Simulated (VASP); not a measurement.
A run of VASP 6.6.1 is set up as follows.

INCAR

```
  PREC = Accurate
  ENCUT = 520
  EDIFF = 1E-8
  ISMEAR = -1
  SIGMA = 0.05
  LREAL = False
  LASPH = True
  NELM = 100
  ALGO = Normal
  ISIF = 2
  LWAVE = False
  LCHARG = False
  GGA = PS
  LEFG = True
  NBANDS = 32
```

The input KPOINTS:

```
regular mesh
0
Gamma
  10 10 10
```

Contents of POSCAR:

```
NbZn3
1.0
    3.9857690946      0.0000000000      0.0000000000
    0.0000000000      3.9857690946      0.0000000000
    0.0000000000      0.0000000000      3.9857690946
Nb Zn
1 3
Direct
    0.0000000000      0.0000000000      0.0000000000
    0.0000000000      0.5000000000      0.5000000000
    0.5000000000      0.0000000000      0.5000000000
    0.5000000000      0.5000000000      0.0000000000
```

Potentials or basis: VASP PAW PBE potentials, release 64 (Nb_sv, Zn).

Launch:

```bash
$ cat potpaw_PBE.64/Nb_sv/POTCAR potpaw_PBE.64/Zn/POTCAR > POTCAR
$ mpirun -np 1 vasp_std > vasp.out
```

Question: Predict the band gap on the k mesh.

Answer: Zero (an odd number of electrons rules out a gap without spin polarisation).

Question: Predict the pressure.

Answer: -9.2 GPa.

Electric field gradients, principal values (V/Å²):
```csv
atom,least,middle,greatest (by size)
1 Nb,0.000,0.000,0.000
2 Zn,-29.540,-29.540,59.080
3 Zn,-29.540,-29.540,59.080
4 Zn,-29.540,-29.540,59.080
```

Caveat: the cell stands under tension; without QUAD_EFG the Cq values of the log hold for a quadrupole moment of 1 mb, not for the nuclei; the PAW data sets were made with another functional, which shifts forces and pressure a little.

Time and hardware: the VASP run behind this (4 atoms in its input) needed 62 s (wall time) on one MPI rank of AMD EPYC 9R45 (Zen 5). The host was shared with other jobs, which can slow a run.
